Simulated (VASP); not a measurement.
# CaZn2Sb2 (P-3m1) in VASP: further runs, part 2 of 3

VASP 6.6.1. The steps go on from the part before.

## (4) Single point, r2SCAN

This run uses another cell than the first one, of 25.00 Å³/atom.

The input, POSCAR:

```
CaZn2Sb2
1.0
    4.4152069117      0.0000000029      0.0000000000
   -2.2076034584      3.8236813471      0.0000000000
    0.0000000000      0.0000000000      7.4044865200
Ca Zn Sb
1 2 2
Direct
    0.0000000000      0.0000000000      0.0000000000
    0.3333333333      0.6666666667      0.6318608847
    0.6666666667      0.3333333333      0.3681391153
    0.3333333333      0.6666666667      0.2578367522
    0.6666666667      0.3333333333      0.7421632478
```

The input, INCAR.step1:

```
ALGO = Normal ; EDIFF = 1E-4
ENCUT = 520 ; GGA = PE
ISMEAR = -1 ; LASPH = T
LCHARG = F ; LREAL = F
LWAVE = T ; NBANDS = 30
NELM = 80 ; PREC = Accurate
SIGMA = 0.1
```

The input, INCAR.step2:

```
ALGO = Normal ; EDIFF = 1E-6
ENCUT = 520 ; ISIF = 2
ISMEAR = -1 ; ISTART = 1
LASPH = T ; LCHARG = F
LMIXTAU = T ; LREAL = F
LWAVE = F ; METAGGA = R2SCAN
NBANDS = 30 ; NELM = 80
PREC = Accurate ; SIGMA = 0.1
```

The input, KPOINTS:

```
k-points
0
Gamma
  9 9 5
```

Potentials or basis: VASP PAW PBE potentials, release 64 (Ca_sv, Zn, Sb).

Started as:

```
> cat potpaw_PBE.64/Ca_sv/POTCAR potpaw_PBE.64/Zn/POTCAR potpaw_PBE.64/Sb/POTCAR > POTCAR
> cp INCAR.step1 INCAR
> mpirun -np 1 vasp_std > vasp.out
> cp INCAR.step2 INCAR
> mpirun -np 1 vasp_std > vasp.out
```

OUTCAR:

```text
EDIFF = 1E-6
   ENCUT = 520
   ISIF = 2
   ISMEAR = -1
   ISTART = 1
   LASPH = T
   LREAL = F
   METAGGA = R2SCAN
   NELM = 80
   PREC = Accurate

 ion  position               nearest neighbor table
   1  0.000  0.000  0.000-   4 3.18   5 3.18   5 3.18   4 3.18   5 3.18   4 3.18
   2  0.333  0.667  0.632-   5 2.68   5 2.68   5 2.68   4 2.77
   3  0.667  0.333  0.368-   4 2.68   4 2.68   4 2.68   5 2.77
   4  0.333  0.667  0.258-   3 2.68   3 2.68   3 2.68   2 2.77   1 3.18   1 3.18   1 3.18
   5  0.667  0.333  0.742-   2 2.68   2 2.68   2 2.68   3 2.77   1 3.18   1 3.18   1 3.18

  LATTYP: Found a hexagonal cell.
 ALAT       =     4.4152069117
 C/A-ratio  =     1.6770417940

  Lattice vectors:

 A1 = (   4.4152069117,   0.0000000029,   0.0000000000)
 A2 = (  -2.2076034584,   3.8236813471,   0.0000000000)
 A3 = (   0.0000000000,   0.0000000000,   7.4044865200)

Analysis of symmetry for initial positions (statically):
=====================================================================
 Subroutine PRICEL returns:
 Original cell was already a primitive cell.

 Routine SETGRP: Setting up the symmetry group for a
 hexagonal supercell.

 Subroutine GETGRP returns: Found 12 space group operations
 (whereof 12 operations were pure point group operations)
 out of a pool of 24 trial point group operations.

The static configuration has the point symmetry D_3d.

Analysis of symmetry for dynamics (positions and initial velocities):
=====================================================================
 Subroutine PRICEL returns:
 Original cell was already a primitive cell.

 Routine SETGRP: Setting up the symmetry group for a
 hexagonal supercell.

 Subroutine GETGRP returns: Found 12 space group operations
 (whereof 12 operations were pure point group operations)
 out of a pool of 24 trial point group operations.

The dynamic configuration has the point symmetry D_3d.

[... 123 lines left out ...]
     AMIX     =   0.40;   BMIX     =  1.00
     AMIX_MAG =   1.60;   BMIX_MAG =  1.00
  volume/ion in A,a.u.               =      25.00       168.72
  Fermi-wavevector in a.u.,A,eV,Ry     =   1.155890  2.184315 18.178494  1.336082
  Thomas-Fermi vector in A             =   2.292515
   LORBIT       =      0    0 simple, 1 ext, 2 COOP (PROOUT), +10 PAW based schemes
   METAGGA = R2SCAN    functional components
   LHFCALC =     F    Hartree Fock is set to
   AEXX    =    0.0000 exact exchange contribution
   IVDW    =     0    specifies the selected vdW correction
   LEPSILON=     F    determine dielectric tensor
   LRPA    =     F    only Hartree local field effects (RPA)
 non-spin polarized calculation
  energy-cutoff  :      520.00
  volume of cell :      125.01
 maximum number of plane-waves:      3381
 NGX is ok and might be reduce to    36
   NGX = 17   NGY = 17   NGZ = 27

 number of electron      43.9999992 magnetization

 Free energy of the ion-electron system (eV)
  ---------------------------------------------------
  ext. energy  EPLUGINS =         0.00000000
  ---------------------------------------------------
  free energy    TOTEN  =       -79.02498794 eV

  energy without entropy =      -79.02009578  energy(sigma->0) =      -79.02254186

 E-fermi :   4.9269     XC(G=0): -10.1675

 val. band max:        4.8682795221   @ k =   0.0000   0.0000   0.0000
 cond. band min:       5.0258167131   @ k =   0.0000   0.0000   0.0000
 fundamental gap:      0.1575371910
 Fermi energy:         4.9268969605

 k-point     1 :       0.0000    0.0000    0.0000
  band No.  band energies     occupation
      1     -38.5953      2.00000
      2     -18.7696      2.00000
      3     -18.7175      2.00000
      4     -18.7174      2.00000
      5      -6.7461      2.00000
      6      -5.5237      2.00000
[... 781 lines left out ...]
     29       8.8952      0.00000
     30       9.7033      0.00000

 [... further k-points ...]

------------------------ aborting loop because EDIFF is reached ----------------------------------------

  FORCE on cell =-STRESS in cart. coord.  units (eV):
  Direction    XX          YY          ZZ          XY          YZ          ZX
  --------------------------------------------------------------------------------------
  -------------------------------------------------------------------------------------
  Total        0.9817973      0.9817973      0.8977953     -0.0000000     -0.0000000      0.0000000
  in kB       12.5835951     12.5835951     11.5069495     -0.0000000     -0.0000000      0.0000000
  external PRESSURE =      12.2247132 kB  Pullay stress =       0.0000000 kB

 VOLUME and BASIS-vectors are now :
 -----------------------------------------------------------------------------
  energy-cutoff  :      520.00
  volume of cell :      125.01
      direct lattice vectors                 reciprocal lattice vectors
     4.415206912  0.000000003  0.000000000     0.226489952  0.130764035  0.000000000
    -2.207603458  3.823681347  0.000000000    -0.000000000  0.261528069  0.000000000
     0.000000000  0.000000000  7.404486520     0.000000000  0.000000000  0.135053254

 POSITION                                       TOTAL-FORCE (eV/Angst)
 -----------------------------------------------------------------------------------
      0.00000      0.00000      0.00000        -0.000000      0.000000      0.000000
     -0.00000      2.54912      4.67861         0.000000     -0.000000     -0.027251
      2.20760      1.27456      2.72588         0.000000      0.000000      0.027251
     -0.00000      2.54912      1.90915        -0.000000      0.000000      0.000585
      2.20760      1.27456      5.49534        -0.000000      0.000000     -0.000585
 -----------------------------------------------------------------------------------
    total drift:                                0.000000      0.000000      0.000000

  FREE ENERGIE OF THE ION-ELECTRON SYSTEM (eV)
  ---------------------------------------------------
  free  energy   TOTEN  =       -79.0249879445 eV

  energy  without entropy=      -79.0200957802  energy(sigma->0) =      -79.02254186
```

OUTCAR.step1:

```text
EDIFF = 1E-4
   ENCUT = 520
   GGA = PE
   ISMEAR = -1
   LASPH = T
[... 1024 lines left out ...]
     -0.00000      2.54912      4.67861        -0.000000      0.000000      0.015090
      2.20760      1.27456      2.72588         0.000000     -0.000000     -0.015090
     -0.00000      2.54912      1.90915        -0.000000     -0.000000     -0.162491
      2.20760      1.27456      5.49534         0.000000      0.000000      0.162491
 -----------------------------------------------------------------------------------
    total drift:                                0.000000      0.000000      0.000000

  FREE ENERGIE OF THE ION-ELECTRON SYSTEM (eV)
  ---------------------------------------------------
  free  energy   TOTEN  =       -14.6268022306 eV

  energy  without entropy=      -14.6167278858  energy(sigma->0) =      -14.62176506
```

OSZICAR.step1:

```text
N       E                     dE             d eps       ncg     rms          rms(c)
DAV:   1     0.299703343147E+03    0.29970E+03   -0.19579E+04  3000   0.155E+03
DAV:   2     0.488930648910E+01   -0.29481E+03   -0.28722E+03  3162   0.361E+02
DAV:   3    -0.145102357822E+02   -0.19400E+02   -0.19090E+02  3564   0.993E+01
DAV:   4    -0.153528366942E+02   -0.84260E+00   -0.83814E+00  4970   0.154E+01
DAV:   5    -0.153654938754E+02   -0.12657E-01   -0.12652E-01  3644   0.171E+00    0.640E+00
DAV:   6    -0.146433001149E+02    0.72219E+00   -0.33357E+00  3946   0.283E+01    0.491E+00
DAV:   7    -0.146252034343E+02    0.18097E-01   -0.62113E-01  3494   0.628E+00    0.256E+00
DAV:   8    -0.146261452148E+02   -0.94178E-03   -0.32987E-02  3962   0.140E+00    0.657E-01
DAV:   9    -0.146265806765E+02   -0.43546E-03   -0.50977E-03  3950   0.832E-01    0.989E-02
DAV:  10    -0.146266686196E+02   -0.87943E-04   -0.10434E-03  3828   0.290E-01    0.515E-02
DAV:  11    -0.146267991196E+02   -0.13050E-03   -0.32838E-04  2894   0.748E-02    0.215E-02
DAV:  12    -0.146268022306E+02   -0.31110E-05   -0.19590E-05  1994   0.287E-02
   1 F= -.14626802E+02 E0= -.14621765E+02  d E =-.100743E-01
```

Wall time 4.8 min (1 thread of Intel Xeon 6975P-C (Granite Rapids), shared host); peak memory 0.41 GiB.

What came out:

| Item | Value |
| --- | --- |
| Free energy | -79.0250 eV |
| Pressure | 1.2 GPa |
| Largest force | 0.027 eV/Å |
| Band gap on the k mesh | 0.16 eV |

Forces on the atoms (eV/Å):
```
Ca   0.000  0.000  0.000
Zn   0.000  0.000 -0.027
Zn   0.000  0.000  0.027
Sb   0.000  0.000  0.001
Sb   0.000  0.000 -0.001
```

Levels at points of the mesh, in eV from the valence-band top:
| k point | band 20 | band 21 | band 22 | band 23 | band 24 | band 25 |
| --- | --- | --- | --- | --- | --- | --- |
| (0.00, 0.00, 0.00) | -0.09 | 0.00 | 0.00 | 0.16 | 1.70 | 2.08 |

Caveat: semilocal functionals underestimate gaps, and a narrow one can read as zero; the PAW data sets were made with another functional, which shifts forces and pressure a little; spin-orbit coupling is left out, which moves the levels of the heavy elements.

## (5) Single point, r2SCAN

This run uses another cell than the first one, of 25.51 Å³/atom.

The input, POSCAR:

```
CaZn2Sb2
1.0
    4.4450402996      0.0000000000      0.0000000000
   -2.2225201498      3.8495178203      0.0000000000
    0.0000000000      0.0000000000      7.4545183500
Ca Zn Sb
1 2 2
Direct
    0.0000000000      0.0000000000      0.0000000000
    0.3333333333      0.6666666667      0.6319211000
    0.6666666667      0.3333333333      0.3680789000
    0.3333333333      0.6666666667      0.2588350600
    0.6666666667      0.3333333333      0.7411649400
```

The input, INCAR.step1:

```
ALGO = Normal
EDIFF = 1E-4
ENCUT = 520
GGA = PE
ISMEAR = -1
LASPH = True
LCHARG = False
LREAL = False
LWAVE = True
NBANDS = 30
NELM = 80
PREC = Accurate
SIGMA = 0.1
```

The input, INCAR.step2:

```
ALGO = Normal
EDIFF = 1E-6
ENCUT = 520
ISIF = 2
ISMEAR = -1
ISTART = 1
LASPH = True
LCHARG = False
LMIXTAU = True
LREAL = False
LWAVE = False
METAGGA = R2SCAN
NBANDS = 30
NELM = 80
PREC = Accurate
SIGMA = 0.1
```

KPOINTS is that of step 4.

Started as:

```
> cat potpaw_PBE.64/Ca_sv/POTCAR potpaw_PBE.64/Zn/POTCAR potpaw_PBE.64/Sb/POTCAR > POTCAR
> cp INCAR.step1 INCAR
> mpirun -np 1 vasp_std > vasp.out
> cp INCAR.step2 INCAR
> mpirun -np 1 vasp_std > vasp.out
```

It took 4.7 min on 1 thread of Intel Xeon 6975P-C (Granite Rapids), shared host; peak memory 0.42 GiB.

Results (log left out):

| Item | Value |
| --- | --- |
| Free energy | -79.0355 eV |
| Pressure | 0.2 GPa |
| Largest force | 0.007 eV/Å |
| Band gap on the k mesh | 0.10 eV |

Forces on the atoms (eV/Å):
```
Ca   0.000  0.000  0.000
Zn   0.000  0.000 -0.007
Zn   0.000  0.000  0.007
Sb   0.000  0.000  0.001
Sb   0.000  0.000 -0.001
```

Stress tensor (GPa, compression positive):
```
0.12 0.00 0.00
0.00 0.12 0.00
0.00 0.00 0.20
```

Levels at points of the mesh, in eV from the valence-band top:
```
           k point  band 20  band 21  band 22  band 23  band 24  band 25
(0.00, 0.00, 0.00)    -0.08     0.00     0.00     0.10     1.68     2.02
```

Caveat: semilocal functionals underestimate gaps, and a narrow one can read as zero; the PAW data sets were made with another functional, which shifts forces and pressure a little; spin-orbit coupling is left out, which moves the levels of the heavy elements.

(Part 2 of 3 ends here.)

The gap in the log of VASP goes by the Fermi energy; the results here count the filled bands.